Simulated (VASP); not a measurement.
# Si (Imma) in VASP: further runs

Runs on Si. Level: PBE. Tasks: single point.

Program: VASP 6.6.1. These are calculated values, not measurements. Logs are shortened: lines on timing, memory, paths and dates and some standing lists are left out, and cuts for length are marked.

## 1. The cell of the first run

Symmetry: Imma, No. 74, orthorhombic system. The conventional cell has a = 4.502 Å, b = 4.737 Å, c = 2.550 Å, α = 90.00°, β = 90.00°, γ = 90.00°. Within 3.2 Å of Si (site symmetry mm2) lie 8 Si at 2.39 to 2.74 Å.

## 2. Single point, PBE

Input file INCAR:

```
  ALGO = Normal
  EDIFF = 1E-6
  ENCUT = 520
  GGA = PE
  ISIF = 2
  ISMEAR = 1
  LASPH = True
  LCHARG = False
  LREAL = False
  LWAVE = False
  NBANDS = 11
  NELM = 60
  PREC = Accurate
  SIGMA = 0.25
```

Input file KPOINTS:

```
k-points
0
Gamma
  13 13 13
```

Input file POSCAR:

```
Si
1.0
    3.5074800501     -0.0000000195     -0.0000000566
   -2.5805327625      2.3755561377     -0.0000000511
   -0.3087211625     -1.2481626740      3.2633108165
Si
2
Direct
    0.8070000000      0.0570000000      0.7500000000
    0.1930000000      0.9430000000      0.2500000000
```

Potentials or basis: VASP PAW PBE potentials, release 64 (Si).

The run is started by

```
> cat potpaw_PBE.64/Si/POTCAR > POTCAR
> mpirun -np 1 vasp_std > vasp.out
```

OUTCAR:

```text
EDIFF = 1E-6
   ENCUT = 520
   GGA = PE
   ISIF = 2
   ISMEAR = 1
   LASPH = True
   LREAL = False
   NELM = 60
   PREC = Accurate

 ion  position               nearest neighbor table
   1  0.807  0.057  0.750-   2 2.39   2 2.39   2 2.46   2 2.46   2 2.74   2 2.74
   2  0.193  0.943  0.250-   1 2.39   1 2.39   1 2.46   1 2.46   1 2.74   1 2.74

  LATTYP: Found a body centered orthorhombic cell.
 ALAT       =     2.5499996362
 B/A-ratio  =     1.7654903354
 C/A-ratio  =     1.8576471850

  Lattice vectors:

 A1 = (  -2.5805327625,   2.3755561377,  -0.0000000511)
 A2 = (  -0.6182261251,  -1.1273934442,  -3.2633107088)
 A3 = (  -0.3087211625,  -1.2481626740,   3.2633108165)

Analysis of symmetry for initial positions (statically):
=====================================================================
 Subroutine PRICEL returns:
 Original cell was already a primitive cell.

 Routine SETGRP: Setting up the symmetry group for a
 body centered orthorhombic supercell.

 Subroutine GETGRP returns: Found  8 space group operations
 (whereof  4 operations were pure point group operations)
 out of a pool of  8 trial point group operations.

The static configuration has the point symmetry C_2h.
 The point group associated with its full space group is D_2h.

Analysis of symmetry for dynamics (positions and initial velocities):
=====================================================================
 Subroutine PRICEL returns:
 Original cell was already a primitive cell.

 Routine SETGRP: Setting up the symmetry group for a
 body centered orthorhombic supercell.

 Subroutine GETGRP returns: Found  8 space group operations
 (whereof  4 operations were pure point group operations)
 out of a pool of  8 trial point group operations.

The dynamic configuration has the point symmetry C_2h.
 The point group associated with its full space group is D_2h.

 Subroutine INISYM returns: Found  8 space group operations
 (whereof  4 operations are pure point group operations),
 and found     1 'primitive' translations

----------------------------------------------------------------------------------------

                                     Primitive cell

  volume of cell :      27.1906

  direct lattice vectors                    reciprocal lattice vectors
     3.507480050 -0.000000019 -0.000000057     0.285104976  0.309705473  0.145429221
    -2.580532762  2.375556138 -0.000000051     0.000000005  0.420954068  0.161008003
    -0.308721162 -1.248162674  3.263310817     0.000000005  0.000000012  0.306437257

  length of vectors
     3.507480050  3.507480050  3.507480050     0.445367248  0.450694913  0.306437257

  position of ions in fractional coordinates (direct lattice)
     0.807000000  0.057000000  0.750000000
     0.193000000  0.943000000  0.250000000

  ion indices of the primitive-cell ions
   primitive index   ion index
                 1           1
                 2           2

----------------------------------------------------------------------------------------

 KPOINTS: k-points

Automatic generation of k-mesh.
 Grid dimensions read from file:
 generate k-points for:   13   13   13

 Generating k-lattice:

  Cartesian coordinates                     Fractional coordinates (reciprocal lattice)
     0.021931152  0.023823498  0.011186863     0.076923077 -0.000000000  0.000000000
     0.000000000  0.032381082  0.012385231    -0.000000000  0.076923077  0.000000000
     0.000000000  0.000000001  0.023572097     0.000000000  0.000000000  0.076923077

  Length of vectors
     0.034259019  0.034668839  0.023572097

  Shift w.r.t. Gamma in fractional coordinates (k-lattice)
     0.000000000  0.000000000  0.000000000

 Subroutine IBZKPT returns following result:
 ===========================================

 Found    343 irreducible k-points:

 Following reciprocal coordinates:
            Coordinates               Weight
  0.000000  0.000000  0.000000      1.000000
  0.076923 -0.000000  0.000000      4.000000
  0.153846 -0.000000  0.000000      4.000000
  0.230769 -0.000000  0.000000      4.000000
  0.307692 -0.000000  0.000000      4.000000
  0.384615 -0.000000  0.000000      4.000000
[... 16 lines left out ...]
  0.153846  0.153846  0.000000      8.000000
  0.230769  0.153846  0.000000      8.000000
 [... further k-points ...]
   k-points           NKPTS =    343   k-points in BZ     NKDIM =    343   number of bands    NBANDS=     11
   number of dos      NEDOS =    301   number of ions     NIONS =      2
   total plane-waves  NPLWV =  21952
   dimension x,y,z NGX =    28 NGY =   28 NGZ =   28
   dimension x,y,z NGXF=    56 NGYF=   56 NGZF=   56
   ions per type =               2
   NGX,Y,Z   is equivalent  to a cutoff of  13.27, 13.27, 13.27 a.u.
   NGXF,Y,Z  is equivalent  to a cutoff of  26.54, 26.54, 26.54 a.u.
 SYSTEM =  unknown system
   PREC   = accura    normal or accurate (medium, high low for compatibility)
   ISTART =      0    job   : 0-new  1-cont  2-samecut
   ICHARG =      2    charge: 1-file 2-atom 10-const
   ISPIN  =      1    spin polarized calculation?
   LNONCOLLINEAR =      F non collinear calculations
   LSORBIT =      F    spin-orbit coupling
   LASPH  =      T    aspherical Exc in radial PAW
   ENCUT  =  520.0 eV  38.22 Ry    6.18 a.u.   6.52  6.52  6.52*2*pi/ulx,y,z
   NELM   =     60;   NELMIN=  2; NELMDL= -5     # of ELM steps
   EDIFF  = 0.1E-05   stopping-criterion for ELM
   LREAL  =      F    real-space projection
   EDIFFG = 0.1E-04   stopping-criterion for IOM
   NSW    =      0    number of steps for IOM
   IBRION =     -1    ionic relax: 0-MD 1-quasi-New 2-CG
   NFREE  =      0    steps in history (QN), initial steepest desc. (CG)
   ISIF   =      2    stress and relaxation
   ISYM   =      2    0-nonsym 1-usesym 2-fastsym
   POTIM  = 0.5000    time-step for ionic-motion
   TEBEG  =    0.0;   TEEND  =   0.0 temperature during run
   PSTRESS=    0.0 pullay stress
   NELECT =       8.0000    total number of electrons
   NUPDOWN=      -1.0000    fix difference up-down
   EMIN   =  10.00;   EMAX   =-10.00  energy-range for DOS
   EFERMI =   0.00;   METHOD = LEGACY
   ISMEAR =     1;   SIGMA  =   0.25  broadening in eV -4-tet -1-fermi 0-gaus
   EFERMI_NEDOS =   21; number of points for ismear=-14 and -15
   IALGO  =     38    algorithm
   IMIX   =      4    mixing-type and parameters
     AMIX     =   0.40;   BMIX     =  1.00
     AMIX_MAG =   1.60;   BMIX_MAG =  1.00
  volume/ion in A,a.u.               =      13.60        91.75
  Fermi-wavevector in a.u.,A,eV,Ry     =   1.088843  2.057615 16.130776  1.185579
  Thomas-Fermi vector in A             =   2.225033
   LORBIT       =      0    0 simple, 1 ext, 2 COOP (PROOUT), +10 PAW based schemes
   GGA     = PE    functional components
   LHFCALC =     F    Hartree Fock is set to
   AEXX    =    0.0000 exact exchange contribution
   IVDW    =     0    specifies the selected vdW correction
   LEPSILON=     F    determine dielectric tensor
   LRPA    =     F    only Hartree local field effects (RPA)
 non-spin polarized calculation
 Methfessel and Paxton  Order N= 1 SIGMA  =   0.25
  energy-cutoff  :      520.00
  volume of cell :       27.19
 maximum number of plane-waves:       761
 NGX is ok and might be reduce to    28
   NGX = 13   NGY = 13   NGZ = 13

 number of electron       8.0000000 magnetization

 Free energy of the ion-electron system (eV)
  ---------------------------------------------------
  ext. energy  EPLUGINS =         0.00000000
  ---------------------------------------------------
  free energy    TOTEN  =       -10.10860421 eV

  energy without entropy =      -10.10827636  energy(sigma->0) =      -10.10849492

 E-fermi :  10.6908     XC(G=0): -11.3760

 val. band max:       10.6888930876   @ k =   0.0769   0.3077   0.0769
 cond. band min:      10.6909123795   @ k =  -0.2308  -0.2308   0.0769
 fundamental gap:      0.0020192919
 Fermi energy:        10.6907724713

 k-point     1 :       0.0000    0.0000    0.0000
  band No.  band energies     occupation
      1      -4.1189      2.00000
      2       7.7167      2.00000
      3       8.2046      2.00000
      4       9.0365      2.00000
      5      11.7767     -0.00000
      6      18.4543      0.00000
      7      19.8394      0.00000
      8      20.7168      0.00000
      9      21.3193      0.00000
     10      21.4679      0.00000
     11      22.7400      0.00000

 k-point     2 :       0.0769   -0.0000    0.0000
  band No.  band energies     occupation
      1      -3.9492      2.00000
      2       7.6565      2.00000
      3       7.7706      2.00000
      4       9.7370      2.00000
      5      12.1594     -0.00000
      6      17.3774      0.00000
      7      18.7275      0.00000
      8      20.0437      0.00000
      9      20.4524      0.00000
     10      21.2338      0.00000
     11      22.5601      0.00000

 k-point     3 :       0.1538   -0.0000    0.0000
  band No.  band energies     occupation
      1      -3.4412      2.00000
      2       7.3527      2.00000
      3       7.5787      2.00000
      4      10.8554      0.11099
      5      13.1991     -0.00000
      6      15.7492      0.00000
      7      15.9384      0.00000
      8      18.3750      0.00000
      9      18.6813      0.00000
     10      20.0397      0.00000
     11      23.0081      0.00000
[... 267 lines left out ...]
 k-point    23 :       0.1538    0.1538    0.0000
  band No.  band energies     occupation
      1      -1.7056      2.00000
      2       7.1164      2.00000
      3       9.4693      2.00000
      4      10.5509      1.80216
      5      11.3366     -0.00158
      6      13.0748     -0.00000
      7      15.1608     -0.00000
      8      15.2509     -0.00000
      9      16.6378      0.00000
     10      18.8581      0.00000
     11      21.8139      0.00000

 k-point    24 :       0.2308    0.1538    0.0000
  band No.  band energies     occupation
      1      -0.3546      2.00000
      2       7.4069      2.00000
      3       7.7679      2.00000
      4       9.1350      2.00000
      5      11.0316     -0.06605
      6      13.3992     -0.00000
      7      14.2825     -0.00000
      8      14.7496     -0.00000
      9      18.3355      0.00000
     10      18.6648      0.00000
     11      22.7971      0.00000

 [... further k-points ...]

------------------------ aborting loop because EDIFF is reached ----------------------------------------

  FORCE on cell =-STRESS in cart. coord.  units (eV):
  Direction    XX          YY          ZZ          XY          YZ          ZX
  --------------------------------------------------------------------------------------
  -------------------------------------------------------------------------------------
  Total        2.7263484      2.5156307      2.7368811     -0.0969900     -0.0975215      0.2499257
  in kB      160.6471414    148.2308258    161.2677692     -5.7150312     -5.7463521     14.7266018
  external PRESSURE =     156.7152455 kB  Pullay stress =       0.0000000 kB

 VOLUME and BASIS-vectors are now :
 -----------------------------------------------------------------------------
  energy-cutoff  :      520.00
  volume of cell :       27.19
      direct lattice vectors                 reciprocal lattice vectors
     3.507480050 -0.000000019 -0.000000057     0.285104976  0.309705473  0.145429221
    -2.580532762  2.375556138 -0.000000051     0.000000005  0.420954068  0.161008003
    -0.308721162 -1.248162674  3.263310817     0.000000005  0.000000012  0.306437257

 POSITION                                       TOTAL-FORCE (eV/Angst)
 -----------------------------------------------------------------------------------
      2.45191     -0.80072      2.44748         0.001466      0.003758     -0.000000
     -1.83368      1.92811      0.81583        -0.001466     -0.003758      0.000000
 -----------------------------------------------------------------------------------
    total drift:                               -0.000000      0.000000     -0.000000

  FREE ENERGIE OF THE ION-ELECTRON SYSTEM (eV)
  ---------------------------------------------------
  free  energy   TOTEN  =       -10.1086042051 eV

  energy  without entropy=      -10.1082763596  energy(sigma->0) =      -10.10849492
```

Run time: 44 s. Hardware: 1 thread of Intel Xeon Platinum 8559C (Emerald Rapids), shared host; peak memory 0.2 GiB.

Results:

* Free energy: -10.1086 eV
* Pressure: 15.7 GPa
* Largest force: 0.004 eV/Å
* Band gap on the k mesh: zero (band 4 reaches 13.51 eV, above the bottom of band 5 at 6.39 eV)

Forces on the atoms (eV/Å):
```
Si   0.001  0.004  0.000
Si  -0.001 -0.004  0.000
```

## 3. Single point, PBE

Input file INCAR:

```
SYSTEM = Si
PREC = Accurate ; ENCUT = 520
EDIFF = 1E-6 ; ISMEAR = 1
SIGMA = 0.15 ; LREAL = .False.
LASPH = .True. ; NELM = 100
ALGO = Normal ; ISIF = 2
LWAVE = .False. ; LCHARG = .False.
GGA = PE ; NBANDS = 11
```

Input file KPOINTS:

```
regular mesh
0
Gamma
  13 13 13
  0 0 0
```

POSCAR is that of step 2.

Potentials or basis: VASP PAW PBE potentials, release 64 (Si).

The run is started by

```
> cat potpaw_PBE.64/Si/POTCAR > POTCAR
> mpirun -np 1 vasp_std > vasp.out
```

OUTCAR:

```text
SYSTEM = Si
   PREC = Accurate
   ENCUT = 520
   EDIFF = 1E-6
   ISMEAR = 1
   LREAL = .False.
   LASPH = .True.
   NELM = 100
   ISIF = 2
   GGA = PE

 ion  position               nearest neighbor table
   1  0.807  0.057  0.750-   2 2.39   2 2.39   2 2.46   2 2.46   2 2.74   2 2.74
   2  0.193  0.943  0.250-   1 2.39   1 2.39   1 2.46   1 2.46   1 2.74   1 2.74

  LATTYP: Found a body centered orthorhombic cell.
 ALAT       =     2.5499996362
 B/A-ratio  =     1.7654903354
 C/A-ratio  =     1.8576471850

  Lattice vectors:

[... 527 lines left out ...]

  FORCE on cell =-STRESS in cart. coord.  units (eV):
  Direction    XX          YY          ZZ          XY          YZ          ZX
  --------------------------------------------------------------------------------------
  -------------------------------------------------------------------------------------
  Total        2.7273636      2.4964874      2.7436639     -0.1062686     -0.0898553      0.2302787
  in kB      160.7069577    147.1028290    161.6674375     -6.2617627     -5.2946242     13.5689257
  external PRESSURE =     156.4924080 kB  Pullay stress =       0.0000000 kB

 VOLUME and BASIS-vectors are now :
 -----------------------------------------------------------------------------
  energy-cutoff  :      520.00
  volume of cell :       27.19
      direct lattice vectors                 reciprocal lattice vectors
     3.507480050 -0.000000019 -0.000000057     0.285104976  0.309705473  0.145429221
    -2.580532762  2.375556138 -0.000000051     0.000000005  0.420954068  0.161008003
    -0.308721162 -1.248162674  3.263310817     0.000000005  0.000000012  0.306437257

 POSITION                                       TOTAL-FORCE (eV/Angst)
 -----------------------------------------------------------------------------------
      2.45191     -0.80072      2.44748         0.002174      0.005571     -0.000000
     -1.83368      1.92811      0.81583        -0.002174     -0.005571      0.000000
 -----------------------------------------------------------------------------------
    total drift:                               -0.000000      0.000000     -0.000000

  FREE ENERGIE OF THE ION-ELECTRON SYSTEM (eV)
  ---------------------------------------------------
  free  energy   TOTEN  =       -10.1084079922 eV

  energy  without entropy=      -10.1078699828  energy(sigma->0) =      -10.10822866
```

OSZICAR:

```text
N       E                     dE             d eps       ncg     rms          rms(c)
DAV:   1     0.448659344664E+01    0.44866E+01   -0.34642E+03  7562   0.616E+02
DAV:   2    -0.976935091840E+01   -0.14256E+02   -0.13742E+02  9846   0.833E+01
DAV:   3    -0.101288545177E+02   -0.35950E+00   -0.35563E+00  9813   0.106E+01
DAV:   4    -0.101301517938E+02   -0.12973E-02   -0.12969E-02  9168   0.800E-01
DAV:   5    -0.101301567019E+02   -0.49081E-05   -0.49088E-05  9474   0.443E-02    0.491E+00
DAV:   6    -0.101168209555E+02    0.13336E-01   -0.37334E-03  8968   0.328E-01    0.285E+00
DAV:   7    -0.101084431229E+02    0.83778E-02   -0.84840E-03  8649   0.528E-01    0.220E-01
DAV:   8    -0.101084219563E+02    0.21167E-04   -0.64463E-04  8965   0.148E-01    0.768E-02
DAV:   9    -0.101084083897E+02    0.13567E-04   -0.29937E-05  9495   0.318E-02    0.278E-02
DAV:  10    -0.101084079922E+02    0.39750E-06   -0.24327E-06  8687   0.100E-02
   1 F= -.10108408E+02 E0= -.10108229E+02  d E =-.538009E-03
```

stdout:

```text
POSCAR found type information on POSCAR Si
 POSCAR found :  1 types and       2 ions
 scaLAPACK will be used
 LDA part: xc-table for (Slater+PW92), standard interpolation
 POSCAR, INCAR and KPOINTS ok, starting setup
 FFT: planning ... GRIDC
 FFT: planning ... GRID_SOFT
 FFT: planning ... GRID
 WAVECAR not read
 entering main loop
```

Run time: 39 s. Hardware: 1 thread of Intel Xeon Platinum 8559C (Emerald Rapids), shared host; peak memory 0.2 GiB.

Results:

```
Free energy            : -10.1084 eV
Pressure               : 15.6 GPa
Largest force          : 0.006 eV/Å
Band gap on the k mesh : zero (band 4 reaches 13.51 eV, above the bottom of band 5 at 6.39 eV)
```

Forces in eV/Å, atoms in the order of the input:
```
Si   0.002  0.006  0.000
Si  -0.002 -0.006  0.000
```

[end of part 1 of 2]
